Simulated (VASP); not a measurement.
# GaNi (Pm-3m) in VASP: a series of runs, part 2 of 2

VASP 6.6.1. The steps go on from the part before.

## 3. Single point, r2SCAN (volume scaled by 1.03)

Contents of POSCAR:

```
GaNi
1.0
    2.9063629182      0.0000000000      0.0000000000
    0.0000000000      2.9063629182      0.0000000000
    0.0000000000      0.0000000000      2.9063629182
Ga Ni
1 1
Direct
    0.0000000000      0.0000000000      0.0000000000
    0.5000000000      0.5000000000      0.5000000000
```

Contents of INCAR.step1:

```
  PREC = Accurate
  ENCUT = 520
  ISMEAR = 0
  SIGMA = 0.1
  LREAL = False
  LASPH = True
  NELM = 100
  NBANDS = 18
  GGA = PE
  ALGO = Normal
  EDIFF = 1E-4
  LWAVE = True
  LCHARG = False
```

Contents of INCAR.step2:

```
  PREC = Accurate
  ENCUT = 520
  EDIFF = 1E-7
  ISMEAR = 0
  SIGMA = 0.1
  LREAL = False
  LASPH = True
  NELM = 100
  ALGO = Normal
  ISIF = 2
  LWAVE = False
  LCHARG = False
  METAGGA = R2SCAN
  LMIXTAU = True
  NBANDS = 18
  ISTART = 1
```

Contents of KPOINTS:

```
Automatic mesh
0
Gamma
  14 14 14
```

Potentials or basis: VASP PAW PBE potentials, release 64 (Ga_d, Ni).

On the command line:

```console
$ cat potpaw_PBE.64/Ga_d/POTCAR potpaw_PBE.64/Ni/POTCAR > POTCAR
$ cp INCAR.step1 INCAR
$ mpirun -np 1 vasp_std > vasp.out
$ cp INCAR.step2 INCAR
$ mpirun -np 1 vasp_std > vasp.out
```

Wall time 1.8 min (1 thread of Intel Xeon Platinum 8259CL at 2.50GHz (Skylake/Cascade Lake), shared host); peak memory 0.19 GiB.

It converged, with:

```
Free energy : -24.1323 eV
Pressure    : -4.6 GPa
```

Levels at points of the mesh, in eV from the Fermi level:
```csv
k point,band 10,band 11,band 12,band 13,band 14,band 15
"(0.00, 0.00, 0.00)",-1.41,-1.41,5.18,5.18,5.18,10.70
"(0.50, 0.00, 0.00)",-2.25,-1.41,-0.65,10.56,10.56,11.86
"(0.50, 0.50, 0.00)",-1.83,-1.83,-0.98,1.51,2.42,11.95
"(0.50, 0.50, 0.50)",-0.95,0.77,3.58,3.58,3.58,4.12
```

Caveat: the cell differs from its parent crystal (volume scaled by 1.03); the PAW data sets were made with another functional, which shifts forces and pressure a little. Spin polarisation is off, so any magnetic state and its effect on volume and gap are missing.

## 4. Single point, r2SCAN (volume scaled by 1.06)

Contents of POSCAR:

```
GaNi
1.0
    2.9343104299      0.0000000000      0.0000000000
    0.0000000000      2.9343104299      0.0000000000
    0.0000000000      0.0000000000      2.9343104299
Ga Ni
1 1
Direct
    0.0000000000      0.0000000000      0.0000000000
    0.5000000000      0.5000000000      0.5000000000
```

Contents of INCAR.step1:

```
SYSTEM = GaNi
PREC = Accurate ; ENCUT = 520
ISMEAR = 0 ; SIGMA = 0.1
LREAL = .False. ; LASPH = .True.
NELM = 60 ; NBANDS = 18
GGA = PE ; ALGO = Normal
EDIFF = 1E-4 ; LWAVE = .True.
LCHARG = .False.
```

Contents of INCAR.step2:

```
SYSTEM = GaNi
PREC = Accurate ; ENCUT = 520
EDIFF = 1E-6 ; ISMEAR = 0
SIGMA = 0.1 ; LREAL = .False.
LASPH = .True. ; NELM = 60
ALGO = Normal ; ISIF = 2
LWAVE = .False. ; LCHARG = .False.
METAGGA = R2SCAN ; LMIXTAU = .True.
NBANDS = 18 ; ISTART = 1
```

Contents of KPOINTS:

```
Automatic mesh
0
Gamma
  14 14 14
  0 0 0
```

On the command line:

```console
$ cat potpaw_PBE.64/Ga_d/POTCAR potpaw_PBE.64/Ni/POTCAR > POTCAR
$ cp INCAR.step1 INCAR
$ mpirun -np 1 vasp_std > vasp.out
$ cp INCAR.step2 INCAR
$ mpirun -np 1 vasp_std > vasp.out
```

Run time: 98 s. Hardware: 1 thread of Intel Xeon Platinum 8259CL at 2.50GHz (Skylake/Cascade Lake), shared host; peak memory 0.19 GiB.

It converged, with:

```
Free energy : -24.1020 eV
Pressure    : -8.7 GPa
```

Levels at points of the mesh, in eV from the Fermi level:
```tsv
k point	band 8	band 9	band 10	band 11	band 12	band 13	band 14	band 15	band 16	band 17
(0.00, 0.00, 0.00)	-2.82	-1.36	-1.36	-1.36	5.09	5.09	5.09	10.54	10.54	11.76
(0.50, 0.00, 0.00)	-2.61	-2.16	-2.16	-1.35	-0.63	10.31	10.31	11.73	12.32	12.32
(0.50, 0.50, 0.00)	-3.32	-2.78	-1.76	-1.76	-0.95	1.40	2.33	11.66	15.33	15.33
(0.50, 0.50, 0.50)	-4.17	-0.92	-0.92	0.58	3.55	3.55	3.55	4.02	4.02	4.02
```

Caveat: the cell differs from its parent crystal (volume scaled by 1.06); the PAW data sets were made with another functional, which shifts forces and pressure a little. Spin polarisation is off, so any magnetic state and its effect on volume and gap are missing.

## 5. Single point, r2SCAN (volume scaled by 1.10)

Contents of POSCAR:

```
GaNi
1.0
    2.9707652187      0.0000000000      0.0000000000
    0.0000000000      2.9707652187      0.0000000000
    0.0000000000      0.0000000000      2.9707652187
Ga Ni
1 1
Direct
    0.0000000000      0.0000000000      0.0000000000
    0.5000000000      0.5000000000      0.5000000000
```

INCAR.step1, as its differences from that of step 4:

```diff
@@ -4,3 +4,3 @@
 LREAL = .False. ; LASPH = .True.
-NELM = 60 ; NBANDS = 18
+NELM = 80 ; NBANDS = 18
 GGA = PE ; ALGO = Normal
```

Contents of INCAR.step2:

```
SYSTEM = GaNi
PREC = Accurate ; ENCUT = 520
EDIFF = 1E-7 ; ISMEAR = 0
SIGMA = 0.1 ; LREAL = .False.
LASPH = .True. ; NELM = 80
ALGO = Normal ; ISIF = 2
LWAVE = .False. ; LCHARG = .True.
METAGGA = R2SCAN ; LMIXTAU = .True.
LELF = .True. ; LVHAR = .True.
NBANDS = 18 ; ISTART = 1
```

Contents of KPOINTS:

```
regular mesh
0
Gamma
  14 14 14
  0 0 0
```

On the command line:

```console
$ cat potpaw_PBE.64/Ga_d/POTCAR potpaw_PBE.64/Ni/POTCAR > POTCAR
$ cp INCAR.step1 INCAR
$ mpirun -np 1 vasp_std > vasp.out
$ cp INCAR.step2 INCAR
$ mpirun -np 1 vasp_std > vasp.out
```

Wall time 1.9 min (1 thread of Intel Xeon Platinum 8259CL at 2.50GHz (Skylake/Cascade Lake), shared host); peak memory 0.19 GiB.

Results (log left out):

| Item | Value |
| --- | --- |
| Free energy | -24.0359 eV |
| Pressure | -13.2 GPa |

Levels at points of the mesh, in eV from the Fermi level:
```csv
k point,band 9,band 10,band 11,band 12,band 13,band 14,band 15,band 16
"(0.00, 0.00, 0.00)",-1.29,-1.29,-1.29,4.98,4.98,4.98,10.34,10.34
"(0.50, 0.00, 0.00)",-2.05,-2.05,-1.28,-0.61,9.99,9.99,11.57,12.05
"(0.50, 0.50, 0.00)",-2.65,-1.67,-1.67,-0.90,1.26,2.23,11.30,15.06
"(0.50, 0.50, 0.50)",-0.88,-0.88,0.35,3.52,3.52,3.52,3.90,3.90
```

Caveat: the cell differs from its parent crystal (volume scaled by 1.10); the PAW data sets were made with another functional, which shifts forces and pressure a little.

## 6. Relaxation of cell and atoms, r2SCAN

This run uses another cell than the first one, of 12.02 Å³/atom, 1.009 times its volume.

Contents of POSCAR:

```
GaNi
1.0
    2.8860000000      0.0000000000      0.0000000000
    0.0000000000      2.8860000000      0.0000000000
    0.0000000000      0.0000000000      2.8860000000
Ga Ni
1 1
Direct
    0.0000000000      0.0000000000      0.0000000000
    0.5000000000      0.5000000000      0.5000000000
```

Contents of INCAR.step1:

```
ALGO     = Normal         # electronic algorithm
EDIFF    = 1E-4           # SCF threshold, eV
ENCUT    = 600            # plane-wave cutoff, eV
GGA      = PE             # functional
ISMEAR   = 0              # smearing method
LASPH    = True           # aspherical terms in the spheres
LCHARG   = False          # write CHGCAR
LREAL    = False          # projectors in reciprocal space
LWAVE    = True           # write WAVECAR
NELM     = 100            # most SCF steps
PREC     = Accurate       # precision mode
SIGMA    = 0.1            # smearing width, eV
```

Contents of INCAR.step2:

```
ALGO     = Normal         # electronic algorithm
EDIFF    = 1E-6           # SCF threshold, eV
EDIFFG   = -0.005         # ionic threshold
ENCUT    = 600            # plane-wave cutoff, eV
IBRION   = 2              # ionic algorithm
ISIF     = 3              # what is computed and relaxed
ISMEAR   = 0              # smearing method
ISTART   = 1            
LASPH    = True           # aspherical terms in the spheres
LCHARG   = False          # write CHGCAR
LMIXTAU  = True         
LREAL    = False          # projectors in reciprocal space
LWAVE    = False          # write WAVECAR
METAGGA  = R2SCAN         # meta-GGA
NELM     = 100            # most SCF steps
NSW      = 100            # ionic steps
PREC     = Accurate       # precision mode
SIGMA    = 0.1            # smearing width, eV
```

Contents of KPOINTS:

```
k-points
0
Gamma
  14 14 14
```

Potentials or basis: VASP PAW PBE potentials, release 64 (Ga_d, Ni).

On the command line:

```console
$ cat potpaw_PBE.64/Ga_d/POTCAR potpaw_PBE.64/Ni/POTCAR > POTCAR
$ cp INCAR.step1 INCAR
$ mpirun -np 1 vasp_std > vasp.out
$ cp INCAR.step2 INCAR
$ mpirun -np 1 vasp_std > vasp.out
```

Wall time 5.6 min (1 thread of Intel Xeon Platinum 8259CL at 2.50GHz (Skylake/Cascade Lake), shared host); peak memory 0.2 GiB.

Results (log left out):

| Property | Result |
| --- | --- |
| Free energy | -24.1440 eV |
| Relaxed volume | 11.92 Å³/atom |
| Relaxed cell | a = 2.878 Å, b = 2.878 Å, c = 2.878 Å, α = 90.00°, β = 90.00°, γ = 90.00° |
| Space group after relaxing (to 0.05 Å) | Pm-3m (No. 221) |
| Energy gained by relaxing | 0.4 meV/atom |
| Ionic steps | 6 |
| Pressure after relaxing | 0.0 GPa |

Step by step:
```csv
step,energy change (eV),largest force (eV/Å),pressure (GPa),volume (Å³)
1,0.0000,0.0000,-1.33,24.04
2,-0.0004,0.0000,1.17,23.69
3,-0.0009,0.0000,0.15,23.83
4,-0.0009,0.0000,-0.24,23.85
5,-0.0009,0.0000,0.16,23.84
6,-0.0009,0.0000,-0.05,23.85
```

Final structure:
```xyz
2
Lattice="2.8784 0.0000 0.0000 0.0000 2.8784 0.0000 0.0000 0.0000 2.8784" Properties=species:S:1:pos:R:3 pbc="T T T"
Ga    0.0000    0.0000    0.0000
Ni    1.4392    1.4392    1.4392
```

Levels at points of the mesh, in eV from the Fermi level:
| k point | band 10 | band 11 | band 12 | band 13 | band 14 | band 15 |
| --- | --- | --- | --- | --- | --- | --- |
| (0.00, 0.00, 0.00) | -1.47 | -1.47 | 5.27 | 5.27 | 5.27 | 10.86 |
| (0.50, 0.00, 0.00) | -2.35 | -1.47 | -0.67 | 10.83 | 10.83 | 11.99 |
| (0.50, 0.50, 0.00) | -1.90 | -1.90 | -1.02 | 1.63 | 2.51 | 12.25 |
| (0.50, 0.50, 0.50) | -0.99 | 0.96 | 3.60 | 3.60 | 3.60 | 4.23 |

Caveat: the PAW data sets were made with another functional, which shifts forces and pressure a little. Spin polarisation is off, so any magnetic state and its effect on volume and gap are missing.

## 7. The runs side by side

| task | cell | cutoff (eV) | gap on the mesh (eV) | pressure (GPa) |
| --- | --- | --- | --- | --- |
| single point | a = 2.878 Å, 2 atoms | 520 | none | 0.3 |
| single point | a = 2.906 Å, 2 atoms | 520 | none | -4.6 |
| single point | a = 2.934 Å, 2 atoms | 520 | none | -8.7 |
| single point | a = 2.971 Å, 2 atoms | 520 | none | -13.2 |
| relaxation of cell and atoms | relaxed from a = 2.886 Å, 2 atoms | 600 | none | 0.0 |

Alike in all rows: level r2SCAN; potentials or basis VASP PAW PBE potentials, release 64 (Ga_d, Ni); no spin polarisation; k mesh 14 × 14 × 14; smearing gaussian 0.1 eV.

Caveats: the PAW data sets were made with another functional, which shifts forces and pressure a little.

Total energies depend on the potentials used, so only differences within one code and one set of settings carry meaning.
